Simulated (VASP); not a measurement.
# GePd (Pnma) in VASP: further runs

GePd is run at these levels: r2SCAN; tasks: single point.

Everything below comes from runs of VASP 6.6.1. Logs are shortened: lines on timing, memory, paths and dates and some standing lists are left out, and cuts for length are marked.

### 1 The cell of the first run

It takes space group Pnma (No. 62, orthorhombic). The conventional cell has a = 5.851 Å, b = 3.583 Å, c = 6.341 Å, α = 90.00°, β = 90.00°, γ = 90.00°. Ge (site symmetry m) has 6 Pd at 2.51 to 2.67 Å and 2 Ge at 3.00 Å within 3.3 Å. Within 3.3 Å of Pd (site symmetry m) lie 6 Ge at 2.51 to 2.67 Å and 4 Pd at 3.02 to 3.03 Å.

### 2 Single point, r2SCAN (16.62 Å³/atom)

The input, POSCAR:

```
GePd
1.0
    5.8514714143      0.0000000000      0.0000000000
    0.0000000000      3.5827744935      0.0000000000
    0.0000000000      0.0000000000      6.3409147553
Ge Pd
4 4
Direct
    0.8121813027      0.7500000000      0.5774524592
    0.1878186973      0.2500000000      0.4225475408
    0.6878186973      0.2500000000      0.0774524592
    0.3121813027      0.7500000000      0.9225475408
    0.9985529133      0.7500000000      0.1925400760
    0.0014470867      0.2500000000      0.8074599240
    0.5014470867      0.2500000000      0.6925400760
    0.4985529133      0.7500000000      0.3074599240
```

The input, INCAR.step1:

```
PREC = Accurate
ENCUT = 520
ISMEAR = 0
SIGMA = 0.1
LREAL = F
LASPH = T
NELM = 60
NBANDS = 58
GGA = PE
ALGO = Normal
EDIFF = 1E-4
LWAVE = T
LCHARG = F
KPAR = 4
```

The input, INCAR.step2:

```
PREC = Accurate
ENCUT = 520
EDIFF = 1E-7
ISMEAR = 0
SIGMA = 0.1
LREAL = F
LASPH = T
NELM = 60
ALGO = Normal
ISIF = 2
LWAVE = F
LCHARG = F
METAGGA = R2SCAN
LMIXTAU = T
NBANDS = 58
ISTART = 1
KPAR = 4
```

The input, KPOINTS:

```
regular mesh
0
Gamma
  6 10 6
```

Potentials or basis: VASP PAW PBE potentials, release 64 (Ge_d, Pd).

On the command line:

```bash
$ cat potpaw_PBE.64/Ge_d/POTCAR potpaw_PBE.64/Pd/POTCAR > POTCAR
$ cp INCAR.step1 INCAR
$ mpirun -np 4 vasp_std > vasp.out
$ cp INCAR.step2 INCAR
$ mpirun -np 4 vasp_std > vasp.out
```

OUTCAR:

```text
PREC = Accurate
   ENCUT = 520
   EDIFF = 1E-7
   ISMEAR = 0
   LREAL = F
   LASPH = T
   NELM = 60
   ISIF = 2
   METAGGA = R2SCAN
   ISTART = 1

 ion  position               nearest neighbor table
   1  0.812  0.750  0.577-   8 2.51   6 2.56   6 2.56   7 2.65   7 2.65   5 2.67
   2  0.188  0.250  0.423-   7 2.51   5 2.56   5 2.56   8 2.65   8 2.65   6 2.67
   3  0.688  0.250  0.077-   6 2.51   8 2.56   8 2.56   5 2.65   5 2.65   7 2.67
   4  0.312  0.750  0.923-   5 2.51   7 2.56   7 2.56   6 2.65   6 2.65   8 2.67
   5  0.999  0.750  0.193-   4 2.51   2 2.56   2 2.56   3 2.65   3 2.65   1 2.67   8 3.02   8 3.02
                             6 3.03   6 3.03
   6  0.001  0.250  0.807-   3 2.51   1 2.56   1 2.56   4 2.65   4 2.65   2 2.67   7 3.02   7 3.02
                             5 3.03   5 3.03
   7  0.501  0.250  0.693-   2 2.51   4 2.56   4 2.56   1 2.65   1 2.65   3 2.67   6 3.02   6 3.02
                             8 3.03   8 3.03
   8  0.499  0.750  0.307-   1 2.51   3 2.56   3 2.56   2 2.65   2 2.65   4 2.67   5 3.02   5 3.02
                             7 3.03   7 3.03

  LATTYP: Found a simple orthorhombic cell.
 ALAT       =     3.5827744935
 B/A-ratio  =     1.6332234766
 C/A-ratio  =     1.7698336211

  Lattice vectors:

 A1 = (   0.0000000000,  -3.5827744935,   0.0000000000)
 A2 = (   5.8514714143,   0.0000000000,   0.0000000000)
 A3 = (   0.0000000000,   0.0000000000,   6.3409147553)

Analysis of symmetry for initial positions (statically):
=====================================================================
 Subroutine PRICEL returns:
 Original cell was already a primitive cell.

 Routine SETGRP: Setting up the symmetry group for a
 simple orthorhombic supercell.

 Subroutine GETGRP returns: Found  8 space group operations
 (whereof  2 operations were pure point group operations)
 out of a pool of  8 trial point group operations.

The static configuration has the point symmetry S_2 .
 The point group associated with its full space group is D_2h.

Analysis of symmetry for dynamics (positions and initial velocities):
=====================================================================
 Subroutine PRICEL returns:
 Original cell was already a primitive cell.

 Routine SETGRP: Setting up the symmetry group for a
 simple orthorhombic supercell.

 Subroutine GETGRP returns: Found  8 space group operations
 (whereof  2 operations were pure point group operations)
 out of a pool of  8 trial point group operations.

The dynamic configuration has the point symmetry S_2 .
 The point group associated with its full space group is D_2h.

 Subroutine INISYM returns: Found  8 space group operations
 (whereof  2 operations are pure point group operations),
 and found     1 'primitive' translations

[... 116 lines left out ...]
   PSTRESS=    0.0 pullay stress
   NELECT =      96.0000    total number of electrons
   NUPDOWN=      -1.0000    fix difference up-down
   EMIN   =  10.00;   EMAX   =-10.00  energy-range for DOS
   EFERMI =   0.00;   METHOD = LEGACY
   ISMEAR =     0;   SIGMA  =   0.10  broadening in eV -4-tet -1-fermi 0-gaus
   EFERMI_NEDOS =   21; number of points for ismear=-14 and -15
   IALGO  =     38    algorithm
   IMIX   =      4    mixing-type and parameters
     AMIX     =   0.40;   BMIX     =  1.00
     AMIX_MAG =   1.60;   BMIX_MAG =  1.00
  volume/ion in A,a.u.               =      16.62       112.14
  Fermi-wavevector in a.u.,A,eV,Ry     =   1.468768  2.775568 29.351553  2.157278
  Thomas-Fermi vector in A             =   2.584226
   LORBIT       =      0    0 simple, 1 ext, 2 COOP (PROOUT), +10 PAW based schemes
   METAGGA = R2SCAN    functional components
   LHFCALC =     F    Hartree Fock is set to
   AEXX    =    0.0000 exact exchange contribution
   IVDW    =     0    specifies the selected vdW correction
   LEPSILON=     F    determine dielectric tensor
   LRPA    =     F    only Hartree local field effects (RPA)
 non-spin polarized calculation
 Gauss-broadening in eV      SIGMA  =   0.10
  energy-cutoff  :      520.00
  volume of cell :      132.93
 maximum number of plane-waves:      3630
 NGX is ok and might be reduce to    48
   NGX = 21   NGY = 13   NGZ = 23

 number of electron      96.0000031 magnetization

 Free energy of the ion-electron system (eV)
  ---------------------------------------------------
  ext. energy  EPLUGINS =         0.00000000
  ---------------------------------------------------
  free energy    TOTEN  =      -150.68488557 eV

  energy without entropy =     -150.67567972  energy(sigma->0) =     -150.68028265

 E-fermi :   8.4862     XC(G=0): -13.1784

 val. band max:        8.4773660782   @ k =   0.3333   0.3000   0.0000
 cond. band min:       8.4866990501   @ k =   0.3333   0.3000   0.3333
 fundamental gap:      0.0093329719
 Fermi energy:         8.4862321333

 k-point     1 :       0.0000    0.0000    0.0000
  band No.  band energies     occupation
      1     -17.1721      2.00000
      2     -17.1679      2.00000
      3     -17.1588      2.00000
      4     -17.1562      2.00000
      5     -17.1344      2.00000
      6     -17.1300      2.00000
[... 1453 lines left out ...]
     57      15.4838      0.00000
     58      15.4838      0.00000

 [... further k-points ...]

------------------------ aborting loop because EDIFF is reached ----------------------------------------

  FORCE on cell =-STRESS in cart. coord.  units (eV):
  Direction    XX          YY          ZZ          XY          YZ          ZX
  --------------------------------------------------------------------------------------
  -------------------------------------------------------------------------------------
  Total       -3.0520054     -2.9870179     -3.0514622      0.0000000      0.0000000      0.0000000
  in kB      -36.7840379    -36.0007814    -36.7774916      0.0000000      0.0000000      0.0000000
  external PRESSURE =     -36.5207703 kB  Pullay stress =       0.0000000 kB

 VOLUME and BASIS-vectors are now :
 -----------------------------------------------------------------------------
  energy-cutoff  :      520.00
  volume of cell :      132.93
      direct lattice vectors                 reciprocal lattice vectors
     5.851471414  0.000000000  0.000000000     0.170897186  0.000000000  0.000000000
     0.000000000  3.582774494  0.000000000     0.000000000  0.279113297  0.000000000
     0.000000000  0.000000000  6.340914755     0.000000000  0.000000000  0.157705952

 POSITION                                       TOTAL-FORCE (eV/Angst)
 -----------------------------------------------------------------------------------
      4.75246      2.68708      3.66158         0.014528     -0.000000      0.004509
      1.09902      0.89569      2.67934        -0.014528      0.000000     -0.004509
      4.02475      0.89569      0.49112        -0.014528     -0.000000      0.004509
      1.82672      2.68708      5.84980         0.014528      0.000000     -0.004509
      5.84300      2.68708      1.22088         0.009955     -0.000000      0.002057
      0.00847      0.89569      5.12003        -0.009955      0.000000     -0.002057
      2.93420      0.89569      4.39134        -0.009955      0.000000      0.002057
      2.91727      2.68708      1.94958         0.009955      0.000000     -0.002057
 -----------------------------------------------------------------------------------
    total drift:                                0.000000      0.000000     -0.000000

  FREE ENERGIE OF THE ION-ELECTRON SYSTEM (eV)
  ---------------------------------------------------
  free  energy   TOTEN  =      -150.6848855724 eV

  energy  without entropy=     -150.6756797197  energy(sigma->0) =     -150.68028265
```

Run time: 20 min. Hardware: 4 MPI ranks of Oxide Virtual Turin-like, shared host; peak memory 0.65 GiB.

Results:

- Free energy: -150.6849 eV
- Pressure: -3.7 GPa
- Largest force: 0.015 eV/Å
- Band gap on the k mesh: zero (bands 48 and 49 overlap by 1.85 eV)

Forces in eV/Å, atoms in the order of the input:
```
Ge   0.015  0.000  0.005
Ge  -0.015  0.000 -0.005
Ge  -0.015  0.000  0.005
Ge   0.015  0.000 -0.005
Pd   0.010  0.000  0.002
Pd  -0.010  0.000 -0.002
Pd  -0.010  0.000  0.002
Pd   0.010  0.000 -0.002
```

Stress tensor (GPa, compression positive):
```
-3.68  0.00  0.00
 0.00 -3.60  0.00
 0.00  0.00 -3.68
```

Caveat: the cell stands under tension; the PAW data sets were made with another functional, which shifts forces and pressure a little.

### 3 Single point, r2SCAN

This run uses another cell than the first one, of 15.75 Å³/atom.

The input, POSCAR:

```
GePd
1.0
    5.7820000000      0.0000000000      0.0000000000
    0.0000000000      3.4810000000      0.0000000000
    0.0000000000      0.0000000000      6.2590000000
Ge Pd
4 4
Direct
    0.8100000000      0.7500000000      0.5750000000
    0.1900000000      0.2500000000      0.4250000000
    0.6900000000      0.2500000000      0.0750000000
    0.3100000000      0.7500000000      0.9250000000
    0.9950000000      0.7500000000      0.1660000000
    0.0050000000      0.2500000000      0.8340000000
    0.5050000000      0.2500000000      0.6660000000
    0.4950000000      0.7500000000      0.3340000000
```

The input, INCAR.step1:

```
SYSTEM = GePd
PREC = Accurate
ENCUT = 520
ISMEAR = 0
SIGMA = 0.1
LREAL = .False.
LASPH = .True.
NELM = 60
NBANDS = 58
GGA = PE
ALGO = Normal
EDIFF = 1E-4
LWAVE = .True.
LCHARG = .False.
KPAR = 4
```

The input, INCAR.step2:

```
SYSTEM = GePd
PREC = Accurate
ENCUT = 520
EDIFF = 1E-7
ISMEAR = 0
SIGMA = 0.1
LREAL = .False.
LASPH = .True.
NELM = 60
ALGO = Normal
ISIF = 2
LWAVE = .False.
LCHARG = .False.
METAGGA = R2SCAN
LMIXTAU = .True.
NBANDS = 58
ISTART = 1
KPAR = 4
```

The input, KPOINTS:

```
Automatic mesh
0
Gamma
  6 10 6
  0 0 0
```

Potentials or basis: VASP PAW PBE potentials, release 64 (Ge_d, Pd).

On the command line:

```bash
$ cat potpaw_PBE.64/Ge_d/POTCAR potpaw_PBE.64/Pd/POTCAR > POTCAR
$ cp INCAR.step1 INCAR
$ mpirun -np 4 vasp_std > vasp.out
$ cp INCAR.step2 INCAR
$ mpirun -np 4 vasp_std > vasp.out
```

Run time: 21 min. Hardware: 4 MPI ranks of Oxide Virtual Turin-like, shared host; peak memory 0.61 GiB.

It converged, with:

* Free energy: -149.9309 eV
* Pressure: 6.9 GPa
* Largest force: 2.408 eV/Å
* Band gap on the k mesh: zero (bands 48 and 49 overlap by 1.84 eV)

Forces on the atoms (eV/Å):
```
Ge   1.184  0.000  0.456
Ge  -1.184  0.000 -0.456
Ge  -1.184  0.000  0.456
Ge   1.184  0.000 -0.456
Pd  -0.176  0.000  2.401
Pd   0.176  0.000 -2.401
Pd   0.176  0.000  2.401
Pd  -0.176  0.000 -2.401
```

Stress tensor (GPa, compression positive):
```
6.81 0.00 0.00
0.00 6.05 0.00
0.00 0.00 7.91
```

Levels at points of the mesh, in eV from the Fermi level:
```
           k point  band 45  band 46  band 47  band 48  band 49  band 50  band 51  band 52
(0.00, 0.00, 0.00)    -2.35    -2.12    -1.04    -0.22     0.07     0.68     3.82     3.94
(0.50, 0.00, 0.00)    -2.47    -2.47     0.32     0.32     2.14     2.14     2.58     2.58
(0.00, 0.50, 0.00)    -1.88    -1.88    -1.49    -1.49    -0.85    -0.85     1.57     1.57
(0.50, 0.50, 0.00)    -2.22    -2.22    -2.22    -2.22     0.70     0.70     0.70     0.70
(0.00, 0.00, 0.50)    -2.27    -2.27    -0.60    -0.60     1.79     1.79     2.17     2.17
(0.50, 0.00, 0.50)    -1.88    -1.88     0.27     0.27     2.32     2.32     2.76     2.76
(0.00, 0.50, 0.50)    -2.09    -2.09    -2.07    -2.07     0.45     0.45     0.61     0.61
(0.50, 0.50, 0.50)    -2.36    -2.36    -2.36    -2.36     2.48     2.48     2.48     2.48
```

Caveat: the cell stands under pressure; the PAW data sets were made with another functional, which shifts forces and pressure a little.

[end of part 1 of 2]

The gap in the log of VASP goes by the Fermi energy; the results here count the filled bands.